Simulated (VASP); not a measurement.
# KCaF3 (Pm-3m) in VASP: single point with r2SCAN

Aim: the single point of KCaF3 with r2SCAN.

All numbers are computed with VASP 6.6.1; they aren't measurements. Logs are shortened: lines on timing, memory, paths and dates and some standing lists are left out, and cuts for length are marked.

**1. The cell of the first run**

Symmetry: Pm-3m, No. 221, cubic system. Conventional cell: a = 4.482 Å, b = 4.482 Å, c = 4.482 Å, α = 90.00°, β = 90.00°, γ = 90.00°. Within 4.2 Å of K (site symmetry m-3m) lie 12 F at 3.17 Å and 8 Ca at 3.88 Å. Within 3.0 Å of Ca (site symmetry m-3m) lie 6 F at 2.24 Å. F (site symmetry 4/mmm) has 2 Ca at 2.24 Å within 3.0 Å.

**2. Single point, r2SCAN**

The input, POSCAR:

```
KCaF3
1.0
    4.4817260000      0.0000000000      0.0000000000
    0.0000000000      4.4817260000      0.0000000000
    0.0000000000      0.0000000000      4.4817260000
K Ca F
1 1 3
Direct
    0.5000000000      0.5000000000      0.5000000000
    0.0000000000      0.0000000000      0.0000000000
    0.0000000000      0.5000000000      0.0000000000
    0.0000000000      0.0000000000      0.5000000000
    0.5000000000      0.0000000000      0.0000000000
```

The input, INCAR.step1:

```
SYSTEM = KCaF3
PREC = Accurate ; ENCUT = 660
ISMEAR = 0 ; SIGMA = 0.1
LREAL = .FALSE. ; LASPH = .TRUE.
NELM = 120 ; NBANDS = 28
GGA = PE ; ALGO = Normal
EDIFF = 1E-5 ; LWAVE = .TRUE.
LCHARG = .FALSE. ; GGA_COMPAT = .FALSE.
```

The input, INCAR.step2:

```
SYSTEM = KCaF3
PREC = Accurate ; ENCUT = 660
EDIFF = 1E-6 ; ISMEAR = 0
SIGMA = 0.1 ; LREAL = .FALSE.
LASPH = .TRUE. ; NELM = 120
ALGO = Normal ; ISIF = 2
LWAVE = .FALSE. ; LCHARG = .FALSE.
METAGGA = R2SCAN ; LMIXTAU = .TRUE.
NBANDS = 28 ; ISTART = 1
GGA_COMPAT = .FALSE.
```

The input, KPOINTS:

```
regular mesh
0
G
  4 4 4
  0 0 0
```

Potentials or basis: VASP PAW PBE potentials, release 64 (K_sv, Ca_sv, F).

Started as:

```bash
cat potpaw_PBE.64/K_sv/POTCAR potpaw_PBE.64/Ca_sv/POTCAR potpaw_PBE.64/F/POTCAR > POTCAR
cp INCAR.step1 INCAR
mpirun -np 1 vasp_std > vasp.out
cp INCAR.step2 INCAR
mpirun -np 1 vasp_std > vasp.out
```

OUTCAR:

```text
SYSTEM = KCaF3
   PREC = Accurate
   ENCUT = 660
   EDIFF = 1E-6
   ISMEAR = 0
   LREAL = .FALSE.
   LASPH = .TRUE.
   NELM = 120
   ISIF = 2
   METAGGA = R2SCAN
   ISTART = 1

 ion  position               nearest neighbor table
   1  0.500  0.500  0.500-
   2  0.000  0.000  0.000-   3 2.24   4 2.24   5 2.24   4 2.24   3 2.24   5 2.24
   3  0.000  0.500  0.000-   2 2.24   2 2.24
   4  0.000  0.000  0.500-   2 2.24   2 2.24
   5  0.500  0.000  0.000-   2 2.24   2 2.24

  LATTYP: Found a simple cubic cell.
 ALAT       =     4.4817260000

  Lattice vectors:

 A1 = (   4.4817260000,   0.0000000000,   0.0000000000)
 A2 = (   0.0000000000,   4.4817260000,   0.0000000000)
 A3 = (   0.0000000000,   0.0000000000,   4.4817260000)

Analysis of symmetry for initial positions (statically):
=====================================================================
 Subroutine PRICEL returns:
 Original cell was already a primitive cell.

 Routine SETGRP: Setting up the symmetry group for a
 simple cubic supercell.

 Subroutine GETGRP returns: Found 48 space group operations
 (whereof 48 operations were pure point group operations)
 out of a pool of 48 trial point group operations.

The static configuration has the point symmetry O_h .

Analysis of symmetry for dynamics (positions and initial velocities):
=====================================================================
 Subroutine PRICEL returns:
 Original cell was already a primitive cell.

 Routine SETGRP: Setting up the symmetry group for a
 simple cubic supercell.

 Subroutine GETGRP returns: Found 48 space group operations
 (whereof 48 operations were pure point group operations)
 out of a pool of 48 trial point group operations.

The dynamic configuration has the point symmetry O_h .

 Subroutine INISYM returns: Found 48 space group operations
 (whereof 48 operations are pure point group operations),
 and found     1 'primitive' translations

----------------------------------------------------------------------------------------

                                     Primitive cell

  volume of cell :      90.0194

  direct lattice vectors                    reciprocal lattice vectors
     4.481726000  0.000000000  0.000000000     0.223128322  0.000000000  0.000000000
     0.000000000  4.481726000  0.000000000     0.000000000  0.223128322  0.000000000
     0.000000000  0.000000000  4.481726000     0.000000000  0.000000000  0.223128322

  length of vectors
     4.481726000  4.481726000  4.481726000     0.223128322  0.223128322  0.223128322

  position of ions in fractional coordinates (direct lattice)
     0.500000000  0.500000000  0.500000000
     0.000000000  0.000000000  0.000000000
     0.000000000  0.500000000  0.000000000
     0.000000000  0.000000000  0.500000000
     0.500000000  0.000000000  0.000000000

  ion indices of the primitive-cell ions
   primitive index   ion index
                 1           1
                 2           2
                 3           3
                 4           4
                 5           5

----------------------------------------------------------------------------------------

 KPOINTS: regular mesh

Automatic generation of k-mesh.
 Grid dimensions read from file:
 generate k-points for:    4    4    4

 Generating k-lattice:

  Cartesian coordinates                     Fractional coordinates (reciprocal lattice)
     0.055782080  0.000000000  0.000000000     0.250000000  0.000000000  0.000000000
     0.000000000  0.055782080  0.000000000     0.000000000  0.250000000  0.000000000
     0.000000000  0.000000000  0.055782080     0.000000000  0.000000000  0.250000000

  Length of vectors
     0.055782080  0.055782080  0.055782080

  Shift w.r.t. Gamma in fractional coordinates (k-lattice)
     0.000000000  0.000000000  0.000000000

 Subroutine IBZKPT returns following result:
 ===========================================

 Found     10 irreducible k-points:

 Following reciprocal coordinates:
            Coordinates               Weight
  0.000000  0.000000  0.000000      1.000000
  0.250000  0.000000  0.000000      6.000000
  0.500000  0.000000  0.000000      3.000000
  0.250000  0.250000  0.000000     12.000000
  0.500000  0.250000  0.000000     12.000000
  0.500000  0.500000  0.000000      3.000000
  0.250000  0.250000  0.250000      8.000000
  0.500000  0.250000  0.250000     12.000000
  0.500000  0.500000  0.250000      6.000000
  0.500000  0.500000  0.500000      1.000000
   k-points           NKPTS =     10   k-points in BZ     NKDIM =     10   number of bands    NBANDS=     28
   number of dos      NEDOS =    301   number of ions     NIONS =      5
   total plane-waves  NPLWV =  64000
   dimension x,y,z NGX =    40 NGY =   40 NGZ =   40
   dimension x,y,z NGXF=    80 NGYF=   80 NGZF=   80
   ions per type =               1   1   3
   NGX,Y,Z   is equivalent  to a cutoff of  14.84, 14.84, 14.84 a.u.
   NGXF,Y,Z  is equivalent  to a cutoff of  29.68, 29.68, 29.68 a.u.
 SYSTEM =  KCaF3
   PREC   = accura    normal or accurate (medium, high low for compatibility)
   ISTART =      1    job   : 0-new  1-cont  2-samecut
   ICHARG =      0    charge: 1-file 2-atom 10-const
   ISPIN  =      1    spin polarized calculation?
   LNONCOLLINEAR =      F non collinear calculations
   LSORBIT =      F    spin-orbit coupling
   LASPH  =      T    aspherical Exc in radial PAW
   ENCUT  =  660.0 eV  48.51 Ry    6.96 a.u.   9.39  9.39  9.39*2*pi/ulx,y,z
   NELM   =    120;   NELMIN=  2; NELMDL=  0     # of ELM steps
   EDIFF  = 0.1E-05   stopping-criterion for ELM
   LREAL  =      F    real-space projection
   EDIFFG = 0.1E-04   stopping-criterion for IOM
   NSW    =      0    number of steps for IOM
   IBRION =     -1    ionic relax: 0-MD 1-quasi-New 2-CG
   NFREE  =      0    steps in history (QN), initial steepest desc. (CG)
   ISIF   =      2    stress and relaxation
   ISYM   =      2    0-nonsym 1-usesym 2-fastsym
   POTIM  = 0.5000    time-step for ionic-motion
   TEBEG  =    0.0;   TEEND  =   0.0 temperature during run
   PSTRESS=    0.0 pullay stress
   NELECT =      40.0000    total number of electrons
   NUPDOWN=      -1.0000    fix difference up-down
   EMIN   =  10.00;   EMAX   =-10.00  energy-range for DOS
   EFERMI =   0.00;   METHOD = LEGACY
   ISMEAR =     0;   SIGMA  =   0.10  broadening in eV -4-tet -1-fermi 0-gaus
   EFERMI_NEDOS =   21; number of points for ismear=-14 and -15
   IALGO  =     38    algorithm
   IMIX   =      4    mixing-type and parameters
     AMIX     =   0.40;   BMIX     =  1.00
     AMIX_MAG =   1.60;   BMIX_MAG =  1.00
  volume/ion in A,a.u.               =      18.00       121.50
  Fermi-wavevector in a.u.,A,eV,Ry     =   1.249250  2.360741 21.233616  1.560627
  Thomas-Fermi vector in A             =   2.383300
   LORBIT       =      0    0 simple, 1 ext, 2 COOP (PROOUT), +10 PAW based schemes
   METAGGA = R2SCAN    functional components
   LHFCALC =     F    Hartree Fock is set to
   AEXX    =    0.0000 exact exchange contribution
   IVDW    =     0    specifies the selected vdW correction
   LEPSILON=     F    determine dielectric tensor
   LRPA    =     F    only Hartree local field effects (RPA)
 non-spin polarized calculation
 Gauss-broadening in eV      SIGMA  =   0.10
  energy-cutoff  :      660.00
  volume of cell :       90.02
 maximum number of plane-waves:      3495
 NGX is ok and might be reduce to    40
   NGX = 19   NGY = 19   NGZ = 19

 number of electron      39.9999979 magnetization

 Free energy of the ion-electron system (eV)
  ---------------------------------------------------
  ext. energy  EPLUGINS =         0.00000000
  ---------------------------------------------------
  free energy    TOTEN  =       -40.74357319 eV

  energy without entropy =      -40.74357319  energy(sigma->0) =      -40.74357319

 E-fermi :  -2.6058     XC(G=0):  -8.8885

 val. band max:       -3.1609596593   @ k =   0.5000   0.5000   0.5000
 cond. band min:       3.7626944872   @ k =   0.0000   0.0000   0.0000
 fundamental gap:      6.9236541465
 Fermi energy:        -2.6057532777

 k-point     1 :       0.0000    0.0000    0.0000
  band No.  band energies     occupation
      1     -39.8607      2.00000
      2     -30.8513      2.00000
      3     -23.4840      2.00000
      4     -23.3823      2.00000
      5     -23.3823      2.00000
      6     -20.1282      2.00000
[... 20 lines left out ...]
     27       8.9091      0.00000
     28       8.9091      0.00000

 k-point     2 :       0.2500    0.0000    0.0000
  band No.  band energies     occupation
      1     -39.8581      2.00000
      2     -30.8497      2.00000
      3     -23.6237      2.00000
      4     -23.4471      2.00000
      5     -23.3813      2.00000
      6     -20.1259      2.00000
[... 20 lines left out ...]
     27       8.8044      0.00000
     28       9.4300      0.00000

 k-point     3 :       0.5000    0.0000    0.0000
  band No.  band energies     occupation
      1     -39.8554      2.00000
      2     -30.8481      2.00000
      3     -23.7919      2.00000
      4     -23.4561      2.00000
      5     -23.3802      2.00000
      6     -20.1235      2.00000
[... 20 lines left out ...]
     27       8.6055      0.00000
     28       8.9968      0.00000

 k-point     4 :       0.2500    0.2500    0.0000
  band No.  band energies     occupation
      1     -39.8554      2.00000
      2     -30.8482      2.00000
      3     -23.6388      2.00000
      4     -23.6033      2.00000
      5     -23.4116      2.00000
      6     -20.1236      2.00000
[... 20 lines left out ...]
     27       8.7662      0.00000
     28       9.2207      0.00000

 k-point     5 :       0.5000    0.2500    0.0000
  band No.  band energies     occupation
      1     -39.8528      2.00000
      2     -30.8466      2.00000
      3     -23.7924      2.00000
      4     -23.6223      2.00000
      5     -23.4132      2.00000
      6     -20.1213      2.00000
[... 20 lines left out ...]
     27       8.4365      0.00000
     28       9.2434      0.00000

 k-point     6 :       0.5000    0.5000    0.0000
  band No.  band energies     occupation
      1     -39.8502      2.00000
      2     -30.8452      2.00000
      3     -23.7930      2.00000
      4     -23.7930      2.00000
      5     -23.4146      2.00000
      6     -20.1191      2.00000
[... 20 lines left out ...]
     27       8.6865      0.00000
     28       9.4554      0.00000

 k-point     7 :       0.2500    0.2500    0.2500
  band No.  band energies     occupation
      1     -39.8528      2.00000
      2     -30.8467      2.00000
      3     -23.6502      2.00000
      4     -23.6015      2.00000
      5     -23.6015      2.00000
      6     -19.7977      2.00000
[... 20 lines left out ...]
     27       9.1581      0.00000
     28       9.2334      0.00000

 k-point     8 :       0.5000    0.2500    0.2500
  band No.  band energies     occupation
      1     -39.8502      2.00000
      2     -30.8453      2.00000
      3     -23.7915      2.00000
      4     -23.6343      2.00000
      5     -23.5998      2.00000
      6     -19.7936      2.00000
[... 20 lines left out ...]
     27       8.5728      0.00000
     28       9.6690      0.00000

 k-point     9 :       0.5000    0.5000    0.2500
  band No.  band energies     occupation
      1     -39.8476      2.00000
      2     -30.8440      2.00000
      3     -23.7906      2.00000
      4     -23.7906      2.00000
      5     -23.6150      2.00000
      6     -19.7894      2.00000
[... 20 lines left out ...]
     27       9.0608      0.00000
     28       9.7934      0.00000

 k-point    10 :       0.5000    0.5000    0.5000
  band No.  band energies     occupation
      1     -39.8449      2.00000
      2     -30.8428      2.00000
      3     -23.7883      2.00000
      4     -23.7883      2.00000
      5     -23.7883      2.00000
      6     -19.4814      2.00000
[... 20 lines left out ...]
     27       8.9124      0.00000
     28      10.0859      0.00000

------------------------ aborting loop because EDIFF is reached ----------------------------------------

  FORCE on cell =-STRESS in cart. coord.  units (eV):
  Direction    XX          YY          ZZ          XY          YZ          ZX
  --------------------------------------------------------------------------------------
  -------------------------------------------------------------------------------------
  Total       -1.1261516     -1.1261516     -1.1261516     -0.0000000     -0.0000000     -0.0000000
  in kB      -20.0434061    -20.0434061    -20.0434061     -0.0000000     -0.0000000     -0.0000000
  external PRESSURE =     -20.0434061 kB  Pullay stress =       0.0000000 kB

 VOLUME and BASIS-vectors are now :
 -----------------------------------------------------------------------------
  energy-cutoff  :      660.00
  volume of cell :       90.02
      direct lattice vectors                 reciprocal lattice vectors
     4.481726000  0.000000000  0.000000000     0.223128322  0.000000000  0.000000000
     0.000000000  4.481726000  0.000000000     0.000000000  0.223128322  0.000000000
     0.000000000  0.000000000  4.481726000     0.000000000  0.000000000  0.223128322

 POSITION                                       TOTAL-FORCE (eV/Angst)
 -----------------------------------------------------------------------------------
      2.24086      2.24086      2.24086         0.000000      0.000000      0.000000
      0.00000      0.00000      0.00000         0.000000      0.000000      0.000000
      0.00000      2.24086      0.00000         0.000000      0.000000      0.000000
      0.00000      0.00000      2.24086         0.000000      0.000000      0.000000
      2.24086      0.00000      0.00000         0.000000      0.000000      0.000000
 -----------------------------------------------------------------------------------
    total drift:                                0.000000      0.000000     -0.000000

  FREE ENERGIE OF THE ION-ELECTRON SYSTEM (eV)
  ---------------------------------------------------
  free  energy   TOTEN  =       -40.7435731903 eV

  energy  without entropy=      -40.7435731903  energy(sigma->0) =      -40.74357319
```

Wall time 4.8 min (1 thread of Intel Xeon 8481C, shared host); peak memory 0.27 GiB.

Results:

```
Free energy            : -40.7436 eV
Pressure               : -2.0 GPa
Band gap on the k mesh : 6.92 eV (least direct gap 7.08 eV)
```

Levels at points of the mesh, in eV from the valence-band top:
```csv
k point,band 16,band 17,band 18,band 19,band 20,band 21,band 22,band 23,band 24,band 25
"(0.00, 0.00, 0.00)",-0.38,-0.38,-0.16,-0.16,-0.16,6.92,9.71,9.71,9.71,9.84
"(0.50, 0.00, 0.00)",-0.60,-0.60,-0.49,-0.23,-0.23,9.00,9.63,10.08,10.51,10.51
"(0.50, 0.50, 0.00)",-0.66,-0.56,-0.56,-0.45,-0.01,9.99,10.29,10.29,10.34,11.37
"(0.50, 0.50, 0.50)",-1.24,-1.24,0.00,0.00,0.00,10.56,10.56,10.56,10.87,10.87
```

Caveat: the PAW data sets were made with another functional, which shifts forces and pressure a little. A k mesh can miss the band edges.
